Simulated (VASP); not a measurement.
# Nb3Sb: molecular dynamics, part 3 of 3

Wanted: temperature and structure of Nb3Sb along a short trajectory. The start is a cell from a database of measured crystal structures.

VASP 6.6.1; PBEsol; plane waves and PAW (Sb, Nb_pv).

So far. Step 2 (Relax the host): The run ended after 3 ionic steps, 0.002 eV below its first step, once forces and stress met EDIFFG = -0.02.

### Step 3. Molecular dynamics (continued)

From OUTCAR (step 3):

```text
 Found      8 irreducible k-points:

   k-points           NKPTS =      8   k-points in BZ     NKDIM =      8   number of bands    NBANDS=    182

   dimension x,y,z NGX =    36 NGY =   36 NGZ =   36
   dimension x,y,z NGXF=    72 NGYF=   72 NGZF=   72

   ENCUT  =  220.0 eV  16.17 Ry    4.02 a.u.  11.01 11.01 11.01*2*pi/ulx,y,z

   NELECT =     304.0000    total number of electrons

 E-fermi :   7.2686

 k-point     1 :       0.0000    0.0000    0.0000
  band No.  band energies     occupation
    ...
    145       7.1295      1.99075
    146       7.1649      1.96418
    147       7.2216      1.71940
    148       7.2425      1.46421
    149       7.2673      1.02380
    150       7.4245      0.00484
    151       7.4657      0.00099
    152       7.5065      0.00021
    153       7.5470      0.00004
    154       7.5900      0.00001
    ...

 k-point     2 :       0.5000    0.0000    0.0000
  band No.  band energies     occupation
    ...
    148       6.8899      2.00000
    149       6.9214      2.00000
    150       6.9377      1.99999
    151       7.0499      1.99957
    152       7.1196      1.99368
    153       7.5952      0.00001
    154       7.6086      0.00000
    155       7.7071      0.00000
    156       7.8080      0.00000
    157       8.0377      0.00000
    ...

  Total        1.2146211      1.2579495      1.8275409      0.1412665      0.6049901      0.2212710
  in kB        3.3526589      3.4722561      5.0444715      0.3899310      1.6699244      0.6107636
  external PRESSURE =       3.9564622 kB  Pullay stress =       0.0000000 kB

  energy-cutoff  :      220.00
  volume of cell :      580.45
      direct lattice vectors                 reciprocal lattice vectors
    -5.254934958  5.254934958  5.254934958     0.000000000  0.095148656  0.095148656
     5.254934958 -5.254934958  5.254934958     0.095148656  0.000000000  0.095148656
     5.254934958  5.254934958 -5.254934958     0.095148656  0.095148656  0.000000000

 POSITION                                       TOTAL-FORCE (eV/Angst)
 -----------------------------------------------------------------------------------
      2.68306      2.64729      2.63473        -0.281961      0.367720      0.453575
     -2.67934      7.75710      2.74066         0.338961      0.671930     -0.835355
      7.82767      2.65668     -2.62501         0.722405      0.242540     -0.399696
      7.90202      2.55006      2.51807        -0.030388      0.349674      0.641954
     -5.13505      5.25645      5.21974        -0.993202      0.640006     -0.045789
      5.22442      5.15795      0.07782         0.031856      0.980598     -1.359528
      5.20949      0.04378      5.21108         0.319961     -0.030646      0.116993
      5.25772      0.06621      0.03612         0.019067     -0.777275     -0.436233
      0.05838      2.60437      1.32290        -0.263176      0.159949     -0.078881
     -0.02220      2.60285      6.54960         0.062362      0.180792      0.268679
      0.06881      8.02478      1.36456        -1.081834     -1.007989     -0.374226
      5.21274      2.62343      1.32810         0.418831     -0.061573      0.260157
     -0.02039      2.65973      3.96775         0.074390     -0.146365     -0.307899
      5.13484     -2.59010      3.94591         0.548547     -0.513196     -0.237387
      5.35178      2.65185     -1.28113        -0.821409     -0.322503     -0.286492
      5.34465      2.70183      4.00183        -0.385582     -0.445561     -0.679603
      2.65660      1.32133      0.02030        -0.017813     -0.079755      0.286200
      2.65179      1.33762      5.28807        -0.420518     -0.109493     -0.227340
      2.59130      6.59087      0.00234         0.222262     -0.102266     -0.034865
      7.88407      1.21731     -0.03241         0.243301      0.862580     -0.162643
      3.94677      0.04323      2.61291        -0.087043     -0.314340      0.151026
     -1.29115      5.22837      2.55052        -0.633229     -0.029021      0.683421
      3.84139      5.27712      2.51831         0.642238     -0.056728      1.187487
      3.96947      5.18056     -2.56215        -0.138208      0.232874     -0.483359
      2.53255      3.95504     -0.06823         0.480539      0.008033      0.612422
      2.61914      3.93063      5.39955         0.361037     -0.259170     -0.681449
     -2.58183      3.94887      5.19126        -0.094239     -0.044725      0.047230
      2.66528     -1.34450      5.22863        -0.327302      0.315749      0.301131
      1.29710      0.13585      2.70351         0.339408     -0.843611     -0.334368
      1.27883     -0.03282      7.74244         0.440932     -0.261473      1.422394
      1.24135      5.23744      2.57699         0.716225      0.091404      0.322025
      6.60769     -0.06225      2.62362        -0.419111      0.311221      0.211904
 -----------------------------------------------------------------------------------
    total drift:                               -0.012692      0.009380      0.001486

  FREE ENERGIE OF THE ION-ELECTRON SYSTEM (eV)
  ---------------------------------------------------
  free  energy   TOTEN  =      -304.9852892611 eV

  energy  without entropy=     -304.9704179941  energy(sigma->0) =     -304.97785363

[... 7 further parts left out ...]
```

Rows from the run:

```tsv
time (fs)	T (K)	potential (meV/atom)
2.0	277	0.0
22.0	244	15.3
42.0	155	41.9
62.0	213	51.1
82.0	254	51.6
102.0	353	51.2
122.0	282	42.4
142.0	413	32.5
160.0	346	35.3
180.0	243	44.4
200.0	185	44.3
220.0	334	27.5
240.0	340	19.1
260.0	252	27.9
280.0	282	34.3
300.0	274	37.5
```

Mean square displacement at the end: Sb 0.013 Å², Nb 0.010 Å².

Positions (Å) and forces (eV/Å) at 300.0 fs:

```xyz
32
Lattice="-5.255 5.255 5.255 5.255 -5.255 5.255 5.255 5.255 -5.255" Properties=species:S:1:pos:R:3:forces:R:3 pbc="T T T"
Sb    2.683    2.647    2.635   -0.282    0.368    0.454
Sb   -2.679    7.757    2.741    0.339    0.672   -0.835
Sb    7.828    2.657   -2.625    0.722    0.243   -0.400
Sb    7.902    2.550    2.518   -0.030    0.350    0.642
Sb   -5.135    5.256    5.220   -0.993    0.640   -0.046
Sb    5.224    5.158    0.078    0.032    0.981   -1.360
Sb    5.209    0.044    5.211    0.320   -0.031    0.117
Sb    5.258    0.066    0.036    0.019   -0.777   -0.436
Nb    0.058    2.604    1.323   -0.263    0.160   -0.079
Nb   -0.022    2.603    6.550    0.062    0.181    0.269
Nb    0.069    8.025    1.365   -1.082   -1.008   -0.374
Nb    5.213    2.623    1.328    0.419   -0.062    0.260
Nb   -0.020    2.660    3.968    0.074   -0.146   -0.308
Nb    5.135   -2.590    3.946    0.549   -0.513   -0.237
Nb    5.352    2.652   -1.281   -0.821   -0.323   -0.286
Nb    5.345    2.702    4.002   -0.386   -0.446   -0.680
Nb    2.657    1.321    0.020   -0.018   -0.080    0.286
Nb    2.652    1.338    5.288   -0.421   -0.109   -0.227
Nb    2.591    6.591    0.002    0.222   -0.102   -0.035
Nb    7.884    1.217   -0.032    0.243    0.863   -0.163
Nb    3.947    0.043    2.613   -0.087   -0.314    0.151
Nb   -1.291    5.228    2.551   -0.633   -0.029    0.683
Nb    3.841    5.277    2.518    0.642   -0.057    1.187
Nb    3.969    5.181   -2.562   -0.138    0.233   -0.483
Nb    2.533    3.955   -0.068    0.481    0.008    0.612
Nb    2.619    3.931    5.400    0.361   -0.259   -0.681
Nb   -2.582    3.949    5.191   -0.094   -0.045    0.047
Nb    2.665   -1.345    5.229   -0.327    0.316    0.301
Nb    1.297    0.136    2.704    0.339   -0.844   -0.334
Nb    1.279   -0.033    7.742    0.441   -0.261    1.422
Nb    1.241    5.237    2.577    0.716    0.091    0.322
Nb    6.608   -0.062    2.624   -0.419    0.311    0.212
```

Numbers from this step:

| Quantity | Value |
| --- | --- |
| electronic cycles | 946 |
| electrons | 304 |
| mean temperature over the second half | 280.9 K |
| mean potential energy over the second half | -9.535 eV/atom |

Second half of the stage. Table of pair distribution g(r) by r; read off at these points:

```tsv
r (Å)	Nb-Nb	Nb-Sb	Sb-Sb
0.04	0	0	0
0.30	0	0	0
0.64	0	0	0
0.90	0	0	0
1.16	0	0	0
1.41	0	0	0
1.76	0	0	0
2.01	0	0	0
2.27	0	0	0
2.61	4.23	0	0
2.87	0	10.2	0
3.13	4.21	0.423	0
3.21	7.23	0.071	0
3.39	1.09	0	0
3.73	0	0	0
3.99	0	0	0
4.24	0	0	0.049
4.59	0	0.797	9.65
4.84	4.25	1.77	0.132
4.93	7.35	0.325	0
5.10	0.67	0	0.886
5.27	2.47	0	5.77
5.36	0.616	0	2.79
5.70	0.233	0.011	0
5.87	2.22	1.42	0
5.96	1.36	4.55	0
```

Beyond half the shortest lattice vector, 4.6 Å, g(r) counts periodic images.

From every step, with the plain mean of all displacements taken off; figures from the saved frames alone differ a little. Mean square displacement against time:

```tsv
time (fs)	Sb (Å²)	Nb (Å²)
10	6.0e-4	7.0e-4
20	0.0022	0.0027
30	0.0046	0.0055
40	0.0074	0.0083
50	0.0105	0.0109
60	0.0135	0.0126
70	0.0163	0.0133
80	0.019	0.0132
90	0.021	0.0125
100	0.0221	0.0112
110	0.0219	0.01
120	0.0203	0.0093
130	0.0177	0.0088
140	0.015	0.0089
150	0.0134	0.0095
160	0.0131	0.0102
170	0.0137	0.0108
180	0.0142	0.011
190	0.0138	0.0106
200	0.0121	0.0094
210	0.0095	0.0077
220	0.0065	0.0059
230	0.0044	0.0048
240	0.0034	0.0046
250	0.0037	0.0052
260	0.0048	0.0061
270	0.0065	0.0071
280	0.0087	0.0082
290	0.011	0.0093
```

### Step 4. Results

* stage 1 (csvr, 300 to 300 K): mean temperature over the second half 281 K

**Reading.** Over the second half of the last stage the temperature averages 281 K, against a target of 300 K at its end. The stage lasts 298 fs, and over its second half the mean square displacements average 0.0092 Å² for Sb and 0.0081 Å² for Nb. In the last stage all atoms vibrate about fixed places. The run is short and the cell small, so averages carry sampling noise and a crystal can overheat past its melting point. Pair distances beyond half the cell's width count periodic images.

What the underlying runs cost (VASP, PBEsol, Nb3Sb), all on 4 MPI ranks of AMD EPYC 7R43 (Zen 3), shared host:

| run | atoms | k-mesh | cutoff | wall time |
| --- | --- | --- | --- | --- |
| cell relaxation | 8 | 5×5×5 | 350 eV | 59 s |
| dynamics of 150 steps | 32 | 2×2×2 | 220 eV | 2.8 h |

[Lines on the potential files, build, host, timing and source positions are cut from VASP's logs without a mark.]

[Logs are printed without paths, hosts, clocks, repeated set-up lines and the standing remarks that a program may print on its own settings, such as how far it seeks lower states.]

[Hosts, paths, dates, database ids (printed as entryN), source tags and the programs' standing remarks are cut or masked in the printed files.]

[Runs that stopped without an error message from VASP are left out.]
